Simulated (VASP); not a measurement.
# NaSrHfSbO6 (F-43m) in VASP: single point with PBE

Aim: the single point of NaSrHfSbO6 with PBE.

Program: VASP 6.6.1. These are calculated values, not measurements. Logs are shortened: lines on timing, memory, paths and dates and some standing lists are left out, and cuts for length are marked.

**1. The cell of the first run**

It takes space group F-43m (No. 216, cubic). Conventional cell: a = 8.102 Å, b = 8.102 Å, c = 8.102 Å, α = 90.00°, β = 90.00°, γ = 90.00°. Na (site symmetry -43m) has 12 O at 2.86 Å and 4 Hf at 3.51 Å and 4 Sb at 3.51 Å within 3.8 Å. Within 3.8 Å of Sr (site symmetry -43m) lie 12 O at 2.86 Å and 4 Sb at 3.51 Å and 4 Hf at 3.51 Å. Hf (site symmetry -43m) has 6 O at 2.06 Å within 2.7 Å. Within 2.6 Å of Sb (site symmetry -43m) lie 6 O at 1.99 Å. O (site symmetry 2mm) has 1 Sb at 1.99 Å and 1 Hf at 2.06 Å within 2.6 Å.

**2. Single point, PBE**

The input, INCAR:

```
PREC = Accurate ; ENCUT = 520
EDIFF = 1E-6 ; ISMEAR = -1
SIGMA = 0.02 ; LREAL = False
LASPH = True ; NELM = 100
ALGO = Normal ; ISIF = 2
LWAVE = False ; LCHARG = False
GGA = PE ; NBANDS = 45
```

The input, KPOINTS:

```
regular mesh
0
Gamma
  6 6 6
```

The input, POSCAR:

```
NaSrHfSbO6
1.0
    0.0000000000      4.0509263100      4.0509263100
    4.0509263100      0.0000000000      4.0509263100
    4.0509263100      4.0509263100      0.0000000000
Na Sr Hf Sb O
1 1 1 1 6
Direct
    0.2500000000      0.2500000000      0.2500000000
    0.7500000000      0.7500000000      0.7500000000
    0.0000000000      0.0000000000      0.0000000000
    0.5000000000      0.5000000000      0.5000000000
    0.7451972029      0.2548027971      0.2548027971
    0.2548027971      0.7451972029      0.7451972029
    0.7451972029      0.7451972029      0.2548027971
    0.2548027971      0.2548027971      0.7451972029
    0.2548027971      0.7451972029      0.2548027971
    0.7451972029      0.2548027971      0.7451972029
```

Potentials or basis: VASP PAW PBE potentials, release 64 (Na_pv, Sr_sv, Hf_pv, Sb, O).

Run with:

```sh
$ cat potpaw_PBE.64/Na_pv/POTCAR potpaw_PBE.64/Sr_sv/POTCAR potpaw_PBE.64/Hf_pv/POTCAR potpaw_PBE.64/Sb/POTCAR potpaw_PBE.64/O/POTCAR > POTCAR
$ mpirun -np 1 vasp_std > vasp.out
```

OUTCAR:

```text
PREC = Accurate
   ENCUT = 520
   EDIFF = 1E-6
   ISMEAR = -1
   LREAL = False
   LASPH = True
   NELM = 100
   ISIF = 2
   GGA = PE

 ion  position               nearest neighbor table
   1  0.250  0.250  0.250-
   2  0.750  0.750  0.750-   6 2.86   8 2.86   9 2.86   5 2.86   8 2.86  10 2.86   5 2.86   7 2.86
                             9 2.86   6 2.86   7 2.86  10 2.86   4 3.51   4 3.51   4 3.51   3 3.51
   3  0.000  0.000  0.000-   5 2.06   6 2.06   7 2.06   8 2.06   9 2.06  10 2.06   2 3.51   2 3.51
                             2 3.51   2 3.51
   4  0.500  0.500  0.500-   5 1.99   6 1.99   7 1.99   8 1.99   9 1.99  10 1.99   2 3.51   2 3.51
                             2 3.51   2 3.51
   5  0.745  0.255  0.255-   4 1.99   3 2.06   2 2.86   2 2.86
   6  0.255  0.745  0.745-   4 1.99   3 2.06   2 2.86   2 2.86
   7  0.745  0.745  0.255-   4 1.99   3 2.06   2 2.86   2 2.86
   8  0.255  0.255  0.745-   4 1.99   3 2.06   2 2.86   2 2.86
   9  0.255  0.745  0.255-   4 1.99   3 2.06   2 2.86   2 2.86
  10  0.745  0.255  0.745-   4 1.99   3 2.06   2 2.86   2 2.86

  LATTYP: Found a face centered cubic cell.
 ALAT       =     8.1018526200

  Lattice vectors:

 A1 = (   0.0000000000,   4.0509263100,   4.0509263100)
 A2 = (   4.0509263100,   0.0000000000,   4.0509263100)
 A3 = (   4.0509263100,   4.0509263100,   0.0000000000)

Analysis of symmetry for initial positions (statically):
=====================================================================
 Subroutine PRICEL returns:
 Original cell was already a primitive cell.

 Routine SETGRP: Setting up the symmetry group for a
 face centered cubic supercell.

 Subroutine GETGRP returns: Found 24 space group operations
 (whereof 24 operations were pure point group operations)
 out of a pool of 48 trial point group operations.

The static configuration has the point symmetry T_d .

Analysis of symmetry for dynamics (positions and initial velocities):
=====================================================================
 Subroutine PRICEL returns:
 Original cell was already a primitive cell.

 Routine SETGRP: Setting up the symmetry group for a
 face centered cubic supercell.

 Subroutine GETGRP returns: Found 24 space group operations
 (whereof 24 operations were pure point group operations)
 out of a pool of 48 trial point group operations.

The dynamic configuration has the point symmetry T_d .

 Subroutine INISYM returns: Found 24 space group operations
 (whereof 24 operations are pure point group operations),
 and found     1 'primitive' translations

----------------------------------------------------------------------------------------

                                     Primitive cell

  volume of cell :     132.9514

  direct lattice vectors                    reciprocal lattice vectors
     0.000000000  4.050926310  4.050926310    -0.123428560  0.123428560  0.123428560
     4.050926310  0.000000000  4.050926310     0.123428560 -0.123428560  0.123428560
     4.050926310  4.050926310  0.000000000     0.123428560  0.123428560 -0.123428560

  length of vectors
     5.728874928  5.728874928  5.728874928     0.213784537  0.213784537  0.213784537

  position of ions in fractional coordinates (direct lattice)
     0.250000000  0.250000000  0.250000000
     0.750000000  0.750000000  0.750000000
     0.000000000  0.000000000  0.000000000
     0.500000000  0.500000000  0.500000000
     0.745197203  0.254802797  0.254802797
     0.254802797  0.745197203  0.745197203
     0.745197203  0.745197203  0.254802797
     0.254802797  0.254802797  0.745197203
     0.254802797  0.745197203  0.254802797
     0.745197203  0.254802797  0.745197203

  ion indices of the primitive-cell ions
   primitive index   ion index
                 1           1
                 2           2
                 3           3
                 4           4
                 5           5
                 6           6
                 7           7
                 8           8
                 9           9
                10          10

----------------------------------------------------------------------------------------

 KPOINTS: regular mesh

Automatic generation of k-mesh.
 Grid dimensions read from file:
 generate k-points for:    6    6    6

 Generating k-lattice:

  Cartesian coordinates                     Fractional coordinates (reciprocal lattice)
    -0.020571427  0.020571427  0.020571427     0.166666667  0.000000000  0.000000000
     0.020571427 -0.020571427  0.020571427     0.000000000  0.166666667  0.000000000
     0.020571427  0.020571427 -0.020571427     0.000000000  0.000000000  0.166666667

  Length of vectors
     0.035630756  0.035630756  0.035630756

  Shift w.r.t. Gamma in fractional coordinates (k-lattice)
     0.000000000  0.000000000  0.000000000

 Subroutine IBZKPT returns following result:
 ===========================================

 Found     16 irreducible k-points:

 Following reciprocal coordinates:
            Coordinates               Weight
  0.000000  0.000000  0.000000      1.000000
  0.166667  0.000000  0.000000      8.000000
  0.333333  0.000000  0.000000      8.000000
  0.500000  0.000000  0.000000      4.000000
  0.166667  0.166667  0.000000      6.000000
  0.333333  0.166667  0.000000     24.000000
[... 8 lines left out ...]
 -0.333333  0.333333  0.166667     24.000000
 -0.333333  0.500000  0.166667     12.000000
   k-points           NKPTS =     16   k-points in BZ     NKDIM =     16   number of bands    NBANDS=     45
   number of dos      NEDOS =    301   number of ions     NIONS =     10
   total plane-waves  NPLWV = 110592
   dimension x,y,z NGX =    48 NGY =   48 NGZ =   48
   dimension x,y,z NGXF=    96 NGYF=   96 NGZF=   96
   ions per type =               1   1   1   1   6
   NGX,Y,Z   is equivalent  to a cutoff of  13.93, 13.93, 13.93 a.u.
   NGXF,Y,Z  is equivalent  to a cutoff of  27.86, 27.86, 27.86 a.u.
 SYSTEM =  unknown system
   PREC   = accura    normal or accurate (medium, high low for compatibility)
   ISTART =      0    job   : 0-new  1-cont  2-samecut
   ICHARG =      2    charge: 1-file 2-atom 10-const
   ISPIN  =      1    spin polarized calculation?
   LNONCOLLINEAR =      F non collinear calculations
   LSORBIT =      F    spin-orbit coupling
   LASPH  =      T    aspherical Exc in radial PAW
   ENCUT  =  520.0 eV  38.22 Ry    6.18 a.u.  10.65 10.65 10.65*2*pi/ulx,y,z
   NELM   =    100;   NELMIN=  2; NELMDL= -5     # of ELM steps
   EDIFF  = 0.1E-05   stopping-criterion for ELM
   LREAL  =      F    real-space projection
   EDIFFG = 0.1E-04   stopping-criterion for IOM
   NSW    =      0    number of steps for IOM
   IBRION =     -1    ionic relax: 0-MD 1-quasi-New 2-CG
   NFREE  =      0    steps in history (QN), initial steepest desc. (CG)
   ISIF   =      2    stress and relaxation
   ISYM   =      2    0-nonsym 1-usesym 2-fastsym
   POTIM  = 0.5000    time-step for ionic-motion
   TEBEG  =    0.0;   TEEND  =   0.0 temperature during run
   PSTRESS=    0.0 pullay stress
   NELECT =      68.0000    total number of electrons
   NUPDOWN=      -1.0000    fix difference up-down
   EMIN   =  10.00;   EMAX   =-10.00  energy-range for DOS
   EFERMI =   0.00;   METHOD = LEGACY
   ISMEAR =    -1;   SIGMA  =   0.02  broadening in eV -4-tet -1-fermi 0-gaus
   EFERMI_NEDOS =   21; number of points for ismear=-14 and -15
   IALGO  =     38    algorithm
   IMIX   =      4    mixing-type and parameters
     AMIX     =   0.40;   BMIX     =  1.00
     AMIX_MAG =   1.60;   BMIX_MAG =  1.00
  volume/ion in A,a.u.               =      13.30        89.72
  Fermi-wavevector in a.u.,A,eV,Ry     =   1.309222  2.474072 23.321250  1.714064
  Thomas-Fermi vector in A             =   2.439836
   LORBIT       =      0    0 simple, 1 ext, 2 COOP (PROOUT), +10 PAW based schemes
   GGA     = PE    functional components
   LHFCALC =     F    Hartree Fock is set to
   AEXX    =    0.0000 exact exchange contribution
   IVDW    =     0    specifies the selected vdW correction
   LEPSILON=     F    determine dielectric tensor
   LRPA    =     F    only Hartree local field effects (RPA)
 non-spin polarized calculation
  energy-cutoff  :      520.00
  volume of cell :      132.95
 maximum number of plane-waves:      3603
 NGX is ok and might be reduce to    48
   NGX = 21   NGY = 21   NGZ = 21

 number of electron      68.0000019 magnetization

 Free energy of the ion-electron system (eV)
  ---------------------------------------------------
  ext. energy  EPLUGINS =         0.00000000
  ---------------------------------------------------
  free energy    TOTEN  =       -71.67072117 eV

  energy without entropy =      -71.67072117  energy(sigma->0) =      -71.67072117

 E-fermi :   3.5837     XC(G=0): -10.4297

 val. band max:        3.0724891478   @ k =   0.0000   0.0000   0.0000
 cond. band min:       6.3961317590   @ k =   0.0000   0.0000   0.0000
 fundamental gap:      3.3236426111
 Fermi energy:         3.5836597644

 k-point     1 :       0.0000    0.0000    0.0000
  band No.  band energies     occupation
      1     -30.1046      2.00000
      2     -26.1772      2.00000
      3     -26.1772      2.00000
      4     -26.1772      2.00000
      5     -18.8863      2.00000
      6     -18.8863      2.00000
[... 37 lines left out ...]
     44      10.0572      0.00000
     45      11.2564      0.00000

 k-point     2 :       0.1667    0.0000    0.0000
  band No.  band energies     occupation
      1     -30.1045      2.00000
      2     -26.1775      2.00000
      3     -26.1771      2.00000
      4     -26.1771      2.00000
      5     -18.8873      2.00000
      6     -18.8865      2.00000
[... 37 lines left out ...]
     44      10.2348      0.00000
     45      11.5525      0.00000

 k-point     3 :       0.3333    0.0000    0.0000
  band No.  band energies     occupation
      1     -30.1043      2.00000
      2     -26.1780      2.00000
      3     -26.1770      2.00000
      4     -26.1770      2.00000
      5     -18.8893      2.00000
      6     -18.8868      2.00000
[... 37 lines left out ...]
     44      10.7847      0.00000
     45      12.1224      0.00000

 k-point     4 :       0.5000    0.0000    0.0000
  band No.  band energies     occupation
      1     -30.1042      2.00000
      2     -26.1783      2.00000
      3     -26.1769      2.00000
      4     -26.1769      2.00000
      5     -18.8903      2.00000
      6     -18.8869      2.00000
[... 517 lines left out ...]
     44      11.2117      0.00000
     45      11.9909      0.00000

 k-point    15 :      -0.3333    0.3333    0.1667
  band No.  band energies     occupation
      1     -30.1040      2.00000
      2     -26.1784      2.00000
      3     -26.1775      2.00000
      4     -26.1765      2.00000
      5     -18.8896      2.00000
      6     -18.8887      2.00000
[... 37 lines left out ...]
     44      11.4444      0.00000
     45      11.7868      0.00000

 k-point    16 :      -0.3333    0.5000    0.1667
  band No.  band energies     occupation
      1     -30.1040      2.00000
      2     -26.1781      2.00000
      3     -26.1779      2.00000
      4     -26.1765      2.00000
      5     -18.8902      2.00000
      6     -18.8884      2.00000
[... 37 lines left out ...]
     44      11.6960      0.00000
     45      11.8092      0.00000

------------------------ aborting loop because EDIFF is reached ----------------------------------------

  FORCE on cell =-STRESS in cart. coord.  units (eV):
  Direction    XX          YY          ZZ          XY          YZ          ZX
  --------------------------------------------------------------------------------------
  -------------------------------------------------------------------------------------
  Total        0.0660278      0.0660278      0.0660278      0.0000000      0.0000000     -0.0000000
  in kB        0.7956906      0.7956906      0.7956906      0.0000000      0.0000000     -0.0000000
  external PRESSURE =       0.7956906 kB  Pullay stress =       0.0000000 kB

 VOLUME and BASIS-vectors are now :
 -----------------------------------------------------------------------------
  energy-cutoff  :      520.00
  volume of cell :      132.95
      direct lattice vectors                 reciprocal lattice vectors
     0.000000000  4.050926310  4.050926310    -0.123428560  0.123428560  0.123428560
     4.050926310  0.000000000  4.050926310     0.123428560 -0.123428560  0.123428560
     4.050926310  4.050926310  0.000000000     0.123428560  0.123428560 -0.123428560

 POSITION                                       TOTAL-FORCE (eV/Angst)
 -----------------------------------------------------------------------------------
      2.02546      2.02546      2.02546         0.000000     -0.000000     -0.000000
      6.07639      6.07639      6.07639         0.000000     -0.000000     -0.000000
      0.00000      0.00000      0.00000         0.000000     -0.000000     -0.000000
      4.05093      4.05093      4.05093         0.000000     -0.000000     -0.000000
      2.06437      4.05093      4.05093        -0.162547     -0.000000     -0.000000
      6.03748      4.05093      4.05093         0.162547     -0.000000     -0.000000
      4.05093      4.05093      6.03748        -0.000000     -0.000000      0.162547
      4.05093      4.05093      2.06437        -0.000000     -0.000000     -0.162547
      4.05093      2.06437      4.05093        -0.000000     -0.162547     -0.000000
      4.05093      6.03748      4.05093        -0.000000      0.162547     -0.000000
 -----------------------------------------------------------------------------------
    total drift:                                0.000000      0.000000      0.000001

  FREE ENERGIE OF THE ION-ELECTRON SYSTEM (eV)
  ---------------------------------------------------
  free  energy   TOTEN  =       -71.6707211737 eV

  energy  without entropy=      -71.6707211737  energy(sigma->0) =      -71.67072117
```

Run time: 88 s. Hardware: 1 thread of Intel Xeon Platinum 8488C (Sapphire Rapids), shared host; peak memory 0.39 GiB.

Results:

- Free energy: -71.6707 eV
- Pressure: 0.1 GPa
- Largest force: 0.163 eV/Å
- Band gap on the k mesh: 3.32 eV

Forces in eV/Å, atoms in the order of the input:
```
Na   0.000  0.000  0.000
Sr   0.000  0.000  0.000
Hf   0.000  0.000  0.000
Sb   0.000  0.000  0.000
O   -0.163  0.000  0.000
O    0.163  0.000  0.000
O    0.000  0.000  0.163
O    0.000  0.000 -0.163
O    0.000 -0.163  0.000
O    0.000  0.163  0.000
```

Caveat: spin-orbit coupling is left out, which moves the levels of the heavy elements. A k mesh can miss the band edges.
